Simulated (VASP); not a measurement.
**Input and output of a VASP PBE single-point calculation on PNO (strained database structure)**

INCAR

```
LREAL = .FALSE.
LWAVE = .FALSE.
IBRION = -1
NSW = 0
SIGMA = 0.02
EDIFF = 1E-7
PREC = Accurate
NBANDS = 25
NELM = 120
GGA = PE
ISMEAR = -1
LCHARG = .FALSE.
LASPH = .TRUE.
ENCUT = 520
ISIF = 2
```

KPOINTS

```
KPOINTS created by Atomic Simulation Environment
0
Gamma
8 8 8
0 0 0
```

KPOINTS_OPT

```
special points
9
Reciprocal
0.0000000000 0.0000000000 0.0000000000 1
0.5000000000 0.5000000000 -0.5000000000 1
0.3501372235 0.6498627765 -0.3501372235 1
-0.3501372235 0.3501372235 0.3501372235 1
0.3653834347 -0.3653834347 0.3653834347 1
0.6346165653 0.3653834347 -0.3653834347 1
0.0000000000 0.5000000000 0.0000000000 1
0.2500000000 0.2500000000 0.2500000000 1
0.5000000000 0.0000000000 0.0000000000 1
```

POSCAR

```
P  N  O
 1.0000000000000000
    -2.2152886947999999    2.3779586034000002    3.5191190475999998
     2.2152886947999999   -2.3779586034000002    3.5191190475999998
     2.2152886947999999    2.3779586034000002   -3.5191190475999998
 P   N   O
   2   2   2
Cartesian
  2.2152886947999995  1.1889793017000003  2.5407913982361117
  0.0000000000000000  1.1889793017000001  4.4974466969638884
  0.6479118489672843 -0.0000000000000002  5.2786785713999986
  1.5673768458327157  0.0000000000000003  1.7595595237999997
  1.1076443474000002  1.7913502523590730  3.5191190476000003
  1.1076443474000000  2.9645669544409263  0.0000000000000003
```

VASP ran with the recommended PBE PAW datasets (32 valence electrons in the cell).

Command

```
mpirun -np 1 vasp_std
```

OSZICAR

```
N       E                     dE             d eps       ncg     rms          rms(c)
DAV:   1     0.169505026715E+03    0.16951E+03   -0.16589E+04  4750   0.119E+03
DAV:   2    -0.401417634825E+02   -0.20965E+03   -0.20090E+03  6326   0.279E+02
DAV:   3    -0.507763134959E+02   -0.10635E+02   -0.10570E+02  6400   0.645E+01
DAV:   4    -0.508903830203E+02   -0.11407E+00   -0.11398E+00  5780   0.751E+00
DAV:   5    -0.508921331088E+02   -0.17501E-02   -0.17494E-02  6387   0.885E-01    0.278E+01
DAV:   6    -0.441366077960E+02    0.67555E+01   -0.17470E+01  5919   0.264E+01    0.136E+01
DAV:   7    -0.441570644715E+02   -0.20457E-01   -0.17039E+00  6326   0.760E+00    0.437E+00
DAV:   8    -0.441383873797E+02    0.18677E-01   -0.85978E-02  5665   0.200E+00    0.168E+00
DAV:   9    -0.441379595799E+02    0.42780E-03   -0.17831E-02  6355   0.107E+00    0.245E-01
DAV:  10    -0.441385061159E+02   -0.54654E-03   -0.16376E-03  5725   0.305E-01    0.163E-01
DAV:  11    -0.441387090483E+02   -0.20293E-03   -0.27422E-04  6012   0.142E-01    0.388E-02
DAV:  12    -0.441387277199E+02   -0.18672E-04   -0.43874E-05  5938   0.558E-02    0.152E-02
DAV:  13    -0.441387326651E+02   -0.49452E-05   -0.10741E-05  5730   0.220E-02    0.908E-03
DAV:  14    -0.441387325866E+02    0.78485E-07   -0.60475E-07  6146   0.632E-03
   1 F= -.44138733E+02 E0= -.44138733E+02  d E =-.149927E-10
       N       E                     dE             ncg
DAV:   1     0.700542445259E+04   -0.68688E+04      450
DAV:   2     0.521322034677E+04   -0.17922E+04      592
DAV:   3     0.512110141819E+04   -0.92119E+02      594
DAV:   4     0.511999549460E+04   -0.11059E+01      563
DAV:   5     0.511997498929E+04   -0.20505E-01      588
DAV:   6     0.511997442199E+04   -0.56730E-03      556
DAV:   7     0.511997440361E+04   -0.18384E-04      596
DAV:   8     0.511997440287E+04   -0.73791E-06      532
DAV:   9     0.511997440284E+04   -0.24913E-07      476
```

From OUTCAR

```
k-points           NKPTS =     95   k-points in BZ     NKDIM =     95   number of bands    NBANDS=     25

   NELECT =      32.0000    total number of electrons

   dimension x,y,z NGX =    36 NGY =   36 NGZ =   36
   dimension x,y,z NGXF=    72 NGYF=   72 NGZF=   72

  energy-cutoff  :      520.00
  volume of cell :       74.15
      direct lattice vectors                 reciprocal lattice vectors
    -2.215288695  2.377958603  3.519119048     0.000000000  0.210264384  0.142081013
     2.215288695 -2.377958603  3.519119048     0.225704217  0.000000000  0.142081013
     2.215288695  2.377958603 -3.519119048     0.225704217  0.210264384  0.000000000

 k-points in reciprocal lattice and weights: KPOINTS created by Atomic Simulation Env
   0.00000000  0.00000000  0.00000000       0.002
   0.12500000 -0.00000000  0.00000000       0.008
   0.25000000 -0.00000000  0.00000000       0.008
   0.37500000 -0.00000000  0.00000000       0.008
   0.50000000 -0.00000000  0.00000000       0.004
   0.00000000  0.12500000  0.00000000       0.008
   0.12500000  0.12500000  0.00000000       0.016
   0.25000000  0.12500000  0.00000000       0.016
   ...

 E-fermi :   3.2331

 k-point     1 :       0.0000    0.0000    0.0000
  band No.  band energies     occupation
      1     -19.7356      2.00000
      2     -17.3966      2.00000
      3     -13.6018      2.00000
      4     -12.1003      2.00000
      5     -11.1064      2.00000
      6      -6.4713      2.00000
      7      -5.2447      2.00000
      8      -5.1937      2.00000
      9      -2.2680      2.00000
     10      -1.5262      2.00000
     11      -0.4044      2.00000
     12      -0.2668      2.00000
     13       0.6937      2.00000
     14       1.0063      2.00000
     15       1.6753      2.00000
     16       2.3922      2.00000
     17       8.0889      0.00000
     18       8.2656      0.00000
     19       9.9239      0.00000
     20      11.2939      0.00000
     21      11.3275      0.00000
     22      12.2692      0.00000
     23      14.2661      0.00000
     24      14.4345      0.00000
     25      14.7427      0.00000

 k-point     2 :       0.1250   -0.0000    0.0000
  band No.  band energies     occupation
      1     -19.7094      2.00000
      2     -17.4019      2.00000
      3     -13.6815      2.00000
      4     -12.4437      2.00000
      5     -10.6327      2.00000
      6      -6.4409      2.00000
      7      -5.2665      2.00000
      8      -5.1567      2.00000
      9      -2.2396      2.00000
     10      -1.5481      2.00000
     11      -0.5084      2.00000
     12      -0.3292      2.00000
     13       0.7436      2.00000
     14       0.9292      2.00000
     15       1.6303      2.00000
     16       2.3931      2.00000
     17       8.2473      0.00000
     18       8.5034      0.00000
     19       9.6275      0.00000
     20      11.1899      0.00000
     21      11.4586      0.00000
     22      12.1958      0.00000
     23      14.2729      0.00000
     24      14.6103      0.00000
     25      14.7663      0.00000

 k-point     3 :       0.2500   -0.0000    0.0000
  band No.  band energies     occupation
      1     -19.6439      2.00000
      2     -17.4151      2.00000
      3     -13.9128      2.00000
      4     -12.8202      2.00000
      5      -9.8892      2.00000
      6      -6.3633      2.00000
      7      -5.3334      2.00000
      8      -5.0479      2.00000
      9      -2.1641      2.00000
     10      -1.6596      2.00000
     11      -0.9191      2.00000
     12      -0.2577      2.00000
     13       0.7799      2.00000
     14       0.8164      2.00000
     15       1.5512      2.00000
     16       2.3623      2.00000
     17       8.5334      0.00000
     18       8.9755      0.00000
     19       9.4389      0.00000
     20      10.8782      0.00000
     21      11.5227      0.00000
     22      12.2409      0.00000
     23      14.1417      0.00000
     24      14.3061      0.00000
     25      14.6612      0.00000

 k-point     4 :       0.3750   -0.0000    0.0000
  band No.  band energies     occupation
      1     -19.5746      2.00000
      2     -17.4294      2.00000
      3     -14.1735      2.00000
      4     -12.9994      2.00000
      5      -9.2907      2.00000
      6      -6.2805      2.00000
      7      -5.3817      2.00000
      8      -4.9466      2.00000
      9      -2.0853      2.00000
     10      -1.9369      2.00000
     11      -1.1889      2.00000
     12      -0.1075      2.00000
     13       0.5903      2.00000
     14       0.7801      2.00000
     15       1.6175      2.00000
     16       2.2518      2.00000
     17       8.5236      0.00000
     18       9.3093      0.00000
     19      10.0315      0.00000
     20      10.5760      0.00000
     21      11.4075      0.00000
     22      12.4553      0.00000
     23      13.6638      0.00000
     24      13.7827      0.00000
     25      14.6590      0.00000

 k-point     5 :       0.5000   -0.0000    0.0000
  band No.  band energies     occupation
      1     -19.5446      2.00000
      2     -17.4358      2.00000
      3     -14.2834      2.00000
      4     -13.0488      2.00000
      5      -9.0574      2.00000
      6      -6.2453      2.00000
      7      -5.3928      2.00000
      8      -4.9080      2.00000
      9      -2.1662      2.00000
     10      -1.9915      2.00000
     11      -1.2529      2.00000
     12       0.0303      2.00000
     13       0.4016      2.00000
     14       0.7725      2.00000
     15       1.7161      2.00000
     16       2.1528      2.00000
     17       8.4986      0.00000
     18       9.4810      0.00000
     19      10.1614      0.00000
     20      10.8822      0.00000
     21      11.1544      0.00000
     22      12.4378      0.00000
     23      13.5087      0.00000
     24      13.6672      0.00000
     25      14.7846      0.00000

 k-point     6 :       0.0000    0.1250    0.0000
  band No.  band energies     occupation
      1     -19.6637      2.00000
      2     -17.5049      2.00000
      3     -13.7299      2.00000
      4     -12.1161      2.00000
      5     -10.8512      2.00000
      6      -6.4980      2.00000
      7      -5.3330      2.00000
      8      -5.0301      2.00000
      9      -2.3035      2.00000
     10      -1.5244      2.00000
     11      -0.4977      2.00000
     12      -0.3028      2.00000
     13       0.7679      2.00000
     14       0.9045      2.00000
     15       1.5756      2.00000
     16       2.3875      2.00000
     17       8.2745      0.00000
     18       8.5591      0.00000
     19       9.9489      0.00000
     20      11.0369      0.00000
     21      11.3059      0.00000
     22      12.4596      0.00000
     23      13.9517      0.00000
     24      14.5173      0.00000
     25      14.8974      0.00000

 k-point     7 :       0.1250    0.1250    0.0000
  band No.  band energies     occupation
      1     -19.6183      2.00000
      2     -17.5181      2.00000
      3     -13.9318      2.00000
      4     -12.3744      2.00000
      5     -10.2959      2.00000
      6      -6.4665      2.00000
      7      -5.3240      2.00000
      8      -5.0108      2.00000
      9      -2.2424      2.00000
     10      -1.6096      2.00000
     11      -0.6627      2.00000
     12      -0.3577      2.00000
     13       0.7498      2.00000
     14       0.8523      2.00000
     15       1.4849      2.00000
     16       2.4201      2.00000
     17       8.5112      0.00000
     18       8.8322      0.00000
     19       9.7424      0.00000
     20      11.0715      0.00000
     21      11.3177      0.00000
     22      12.2419      0.00000
     23      14.0746      0.00000
     24      14.5143      0.00000
     25      14.7707      0.00000

 k-point     8 :       0.2500    0.1250    0.0000
  band No.  band energies     occupation
      1     -19.5466      2.00000
      2     -17.5386      2.00000
      3     -14.1492      2.00000
      4     -12.7072      2.00000
      5      -9.5741      2.00000
      6      -6.4460      2.00000
      7      -5.3259      2.00000
      8      -4.9283      2.00000
      9      -2.1629      2.00000
     10      -1.7989      2.00000
     11      -1.0300      2.00000
     12      -0.2637      2.00000
     13       0.7048      2.00000
     14       0.8103      2.00000
     15       1.4225      2.00000
     16       2.4090      2.00000
     17       8.7111      0.00000
     18       9.2055      0.00000
     19       9.7423      0.00000
     20      10.8848      0.00000
     21      11.3376      0.00000
     22      12.2410      0.00000
     23      13.8418      0.00000
     24      14.3582      0.00000
     25      14.6279      0.00000

 ...

  Total        2.4950890      2.4381641      2.3148736      0.0000000      0.0000000      0.0000000
  in kB       53.9098406     52.6799008     50.0160386      0.0000000      0.0000000      0.0000000
  external PRESSURE =      52.2019267 kB  Pullay stress =       0.0000000 kB

 POSITION                                       TOTAL-FORCE (eV/Angst)
 -----------------------------------------------------------------------------------
      2.21529      1.18898      2.54079         0.000000     -0.000000     -0.172118
      0.00000      1.18898      4.49745        -0.000000     -0.000000      0.172118
      0.64791      0.00000      5.27868         0.233603      0.000000      0.000000
      1.56738      0.00000      1.75956        -0.233603     -0.000000     -0.000000
      1.10764      1.79135      3.51912        -0.000000      0.284456     -0.000000
      1.10764      2.96457      0.00000         0.000000     -0.284456      0.000000
 -----------------------------------------------------------------------------------
    total drift:                               -0.000000      0.000001      0.000001

  FREE ENERGIE OF THE ION-ELECTRON SYSTEM (eV)
  ---------------------------------------------------
  free  energy   TOTEN  =       -44.1387325866 eV

  energy  without entropy=      -44.1387325866  energy(sigma->0) =      -44.13873259
```

The gap between bands v and c is 5.23 eV and the least direct gap is 5.70 eV. The pressure is 5.2 GPa. The largest force is 0.28 eV/Å.

Band v is the last that the valence electrons fill when counted band by band, and c is the next.

The run took about 2.3 min on one core of a shared host (Intel Xeon Platinum 8488C) and held 0.37 GiB at most.
